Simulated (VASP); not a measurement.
# TiRh3 (Pm-3m) in VASP: single point with PBEsol

Aim: the single point of TiRh3 with PBEsol.

Everything below comes from runs of VASP 6.6.1. Logs are shortened: lines on timing, memory, paths and dates and some standing lists are left out, and cuts for length are marked.

### 1 The cell of the first run

Symmetry: Pm-3m, No. 221, cubic system. Conventional cell: a = 3.822 Å, b = 3.822 Å, c = 3.822 Å, α = 90.00°, β = 90.00°, γ = 90.00°. Within 3.6 Å of Ti (site symmetry m-3m) lie 12 Rh at 2.70 Å. Within 3.6 Å of Rh (site symmetry 4/mmm) lie 4 Ti at 2.70 Å and 8 Rh at 2.70 Å.

### 2 Single point, PBEsol

INCAR reads:

```
SYSTEM = TiRh3
PREC = Accurate
ENCUT = 520
EDIFF = 1E-6
ISMEAR = 0
SIGMA = 0.05
LREAL = .False.
LASPH = .True.
NELM = 60
ALGO = Fast
ISIF = 2
LWAVE = .False.
LCHARG = .False.
GGA = PS
NBANDS = 36
```

KPOINTS reads:

```
regular mesh
0
Gamma
  10 10 10
  0 0 0
```

POSCAR reads:

```
TiRh3
1.0
    3.8220000000      0.0000000000      0.0000000000
    0.0000000000      3.8220000000      0.0000000000
    0.0000000000      0.0000000000      3.8220000000
Ti Rh
1 3
Direct
    0.0000000000      0.0000000000      0.0000000000
    0.0000000000      0.5000000000      0.5000000000
    0.5000000000      0.0000000000      0.5000000000
    0.5000000000      0.5000000000      0.0000000000
```

Potentials or basis: VASP PAW PBE potentials, release 64 (Ti_sv, Rh_pv).

Run with:

```console
$ cat potpaw_PBE.64/Ti_sv/POTCAR potpaw_PBE.64/Rh_pv/POTCAR > POTCAR
$ mpirun -np 1 vasp_std > vasp.out
```

OUTCAR:

```text
SYSTEM = TiRh3
   PREC = Accurate
   ENCUT = 520
   EDIFF = 1E-6
   ISMEAR = 0
   LREAL = .False.
   LASPH = .True.
   NELM = 60
   ISIF = 2
   GGA = PS

 ion  position               nearest neighbor table
   1  0.000  0.000  0.000-   2 2.70   3 2.70   4 2.70   2 2.70   3 2.70   2 2.70   4 2.70   2 2.70
                             3 2.70   4 2.70   3 2.70   4 2.70
   2  0.000  0.500  0.500-   1 2.70   3 2.70   4 2.70   1 2.70   4 2.70   1 2.70   3 2.70   1 2.70
                             3 2.70   4 2.70   4 2.70   3 2.70
   3  0.500  0.000  0.500-   1 2.70   2 2.70   4 2.70   1 2.70   4 2.70   2 2.70   4 2.70   4 2.70
                             1 2.70   2 2.70   1 2.70   2 2.70
   4  0.500  0.500  0.000-   1 2.70   2 2.70   3 2.70   2 2.70   3 2.70   1 2.70   3 2.70   3 2.70
                             1 2.70   2 2.70   2 2.70   1 2.70

  LATTYP: Found a simple cubic cell.
 ALAT       =     3.8220000000

  Lattice vectors:

 A1 = (   3.8220000000,   0.0000000000,   0.0000000000)
 A2 = (   0.0000000000,   3.8220000000,   0.0000000000)
 A3 = (   0.0000000000,   0.0000000000,   3.8220000000)

Analysis of symmetry for initial positions (statically):
=====================================================================
 Subroutine PRICEL returns:
 Original cell was already a primitive cell.

 Routine SETGRP: Setting up the symmetry group for a
 simple cubic supercell.

 Subroutine GETGRP returns: Found 48 space group operations
 (whereof 48 operations were pure point group operations)
 out of a pool of 48 trial point group operations.

The static configuration has the point symmetry O_h .

Analysis of symmetry for dynamics (positions and initial velocities):
=====================================================================
 Subroutine PRICEL returns:
 Original cell was already a primitive cell.

 Routine SETGRP: Setting up the symmetry group for a
 simple cubic supercell.

 Subroutine GETGRP returns: Found 48 space group operations
 (whereof 48 operations were pure point group operations)
 out of a pool of 48 trial point group operations.

The dynamic configuration has the point symmetry O_h .

 Subroutine INISYM returns: Found 48 space group operations
 (whereof 48 operations are pure point group operations),
 and found     1 'primitive' translations

----------------------------------------------------------------------------------------

                                     Primitive cell
[... 88 lines left out ...]
   ICHARG =      2    charge: 1-file 2-atom 10-const
   ISPIN  =      1    spin polarized calculation?
   LNONCOLLINEAR =      F non collinear calculations
   LSORBIT =      F    spin-orbit coupling
   LASPH  =      T    aspherical Exc in radial PAW
   ENCUT  =  520.0 eV  38.22 Ry    6.18 a.u.   7.11  7.11  7.11*2*pi/ulx,y,z
   NELM   =     60;   NELMIN=  2; NELMDL= -5     # of ELM steps
   EDIFF  = 0.1E-05   stopping-criterion for ELM
   LREAL  =      F    real-space projection
[... 7 lines left out ...]
   TEBEG  =    0.0;   TEEND  =   0.0 temperature during run
   PSTRESS=    0.0 pullay stress
   NELECT =      57.0000    total number of electrons
   NUPDOWN=      -1.0000    fix difference up-down
   EMIN   =  10.00;   EMAX   =-10.00  energy-range for DOS
   EFERMI =   0.00;   METHOD = LEGACY
   ISMEAR =     0;   SIGMA  =   0.05  broadening in eV -4-tet -1-fermi 0-gaus
   EFERMI_NEDOS =   21; number of points for ismear=-14 and -15
   IALGO  =     68    algorithm
   IMIX   =      4    mixing-type and parameters
     AMIX     =   0.40;   BMIX     =  1.00
     AMIX_MAG =   1.60;   BMIX_MAG =  1.00
  volume/ion in A,a.u.               =      13.96        94.19
  Fermi-wavevector in a.u.,A,eV,Ry     =   1.648450  3.115119 36.972298  2.717387
  Thomas-Fermi vector in A             =   2.737737
   LORBIT       =      0    0 simple, 1 ext, 2 COOP (PROOUT), +10 PAW based schemes
   GGA     = PS    functional components
   LHFCALC =     F    Hartree Fock is set to
   AEXX    =    0.0000 exact exchange contribution
   IVDW    =     0    specifies the selected vdW correction
   LEPSILON=     F    determine dielectric tensor
   LRPA    =     F    only Hartree local field effects (RPA)
 non-spin polarized calculation
 RMM-DIIS sequential band-by-band and
 Gauss-broadening in eV      SIGMA  =   0.05
  energy-cutoff  :      520.00
  volume of cell :       55.83
 maximum number of plane-waves:      1517
   NGX = 15   NGY = 15   NGZ = 15

 number of electron      57.0000050 magnetization

 Free energy of the ion-electron system (eV)
  ---------------------------------------------------
  ext. energy  EPLUGINS =         0.00000000
  ---------------------------------------------------
  free energy    TOTEN  =       -35.29857794 eV

  energy without entropy =      -35.29331852  energy(sigma->0) =      -35.29594823

 E-fermi :  11.0432     XC(G=0): -13.7715

 val. band max:       11.0367957549   @ k =   0.4000   0.3000   0.0000
 cond. band min:      11.0470286155   @ k =   0.4000   0.2000   0.0000
 fundamental gap:      0.0102328607
 Fermi energy:        11.0431635531

 k-point     1 :       0.0000    0.0000    0.0000
  band No.  band energies     occupation
      1     -45.6370      2.00000
      2     -35.4025      2.00000
      3     -35.4025      2.00000
      4     -35.4025      2.00000
      5     -35.1153      2.00000
      6     -35.1153      2.00000
[... 925 lines left out ...]
     35      14.1044      0.00000
     36      17.9203      0.00000

 [... further k-points ...]

------------------------ aborting loop because EDIFF is reached ----------------------------------------

  FORCE on cell =-STRESS in cart. coord.  units (eV):
  Direction    XX          YY          ZZ          XY          YZ          ZX
  --------------------------------------------------------------------------------------
  -------------------------------------------------------------------------------------
  Total       -1.5485781     -1.5485781     -1.5485781      0.0000000     -0.0000000      0.0000000
  in kB      -44.4397542    -44.4397542    -44.4397542      0.0000000     -0.0000000      0.0000000
  external PRESSURE =     -44.4397542 kB  Pullay stress =       0.0000000 kB

 VOLUME and BASIS-vectors are now :
 -----------------------------------------------------------------------------
  energy-cutoff  :      520.00
  volume of cell :       55.83
      direct lattice vectors                 reciprocal lattice vectors
     3.822000000  0.000000000  0.000000000     0.261643119  0.000000000  0.000000000
     0.000000000  3.822000000  0.000000000     0.000000000  0.261643119  0.000000000
     0.000000000  0.000000000  3.822000000     0.000000000  0.000000000  0.261643119

 POSITION                                       TOTAL-FORCE (eV/Angst)
 -----------------------------------------------------------------------------------
      0.00000      0.00000      0.00000         0.000000      0.000000      0.000000
      0.00000      1.91100      1.91100         0.000000      0.000000      0.000000
      1.91100      0.00000      1.91100         0.000000      0.000000      0.000000
      1.91100      1.91100      0.00000         0.000000      0.000000      0.000000
 -----------------------------------------------------------------------------------
    total drift:                                0.000000      0.000000      0.000000

  FREE ENERGIE OF THE ION-ELECTRON SYSTEM (eV)
  ---------------------------------------------------
  free  energy   TOTEN  =       -35.2985779416 eV

  energy  without entropy=      -35.2933185213  energy(sigma->0) =      -35.29594823
```

OSZICAR:

```text
N       E                     dE             d eps       ncg     rms          rms(c)
DAV:   1     0.756170539800E+03    0.75617E+03   -0.32919E+04  4032   0.190E+03
DAV:   2     0.611160543527E+01   -0.75006E+03   -0.73241E+03  4112   0.588E+02
DAV:   3    -0.370881528501E+02   -0.43200E+02   -0.40976E+02  5332   0.140E+02
[... 15 lines left out ...]
RMM:  19    -0.352985665575E+02   -0.73254E-05   -0.12903E-04  5875   0.525E-02    0.416E-03
RMM:  20    -0.352985727168E+02   -0.61593E-05   -0.67051E-05  5452   0.268E-02    0.907E-04
RMM:  21    -0.352985754091E+02   -0.26924E-05   -0.28396E-05  4182   0.147E-02    0.376E-03
RMM:  22    -0.352985771230E+02   -0.17138E-05   -0.18940E-05  3921   0.120E-02    0.122E-03
RMM:  23    -0.352985779416E+02   -0.81862E-06   -0.96139E-06  3248   0.913E-03
   1 F= -.35298578E+02 E0= -.35295948E+02  d E =-.525942E-02
```

It took 1.9 min on 1 thread of Intel Xeon Platinum 8488C (Sapphire Rapids), shared host; peak memory 0.21 GiB.

What came out:

| Quantity | Value |
| --- | --- |
| Free energy | -35.2986 eV |
| Pressure | -4.4 GPa |
| Band gap on the k mesh | zero (an odd number of electrons rules out a gap without spin polarisation) |

Caveat: the cell stands under tension; the PAW data sets were made with another functional, which shifts forces and pressure a little.
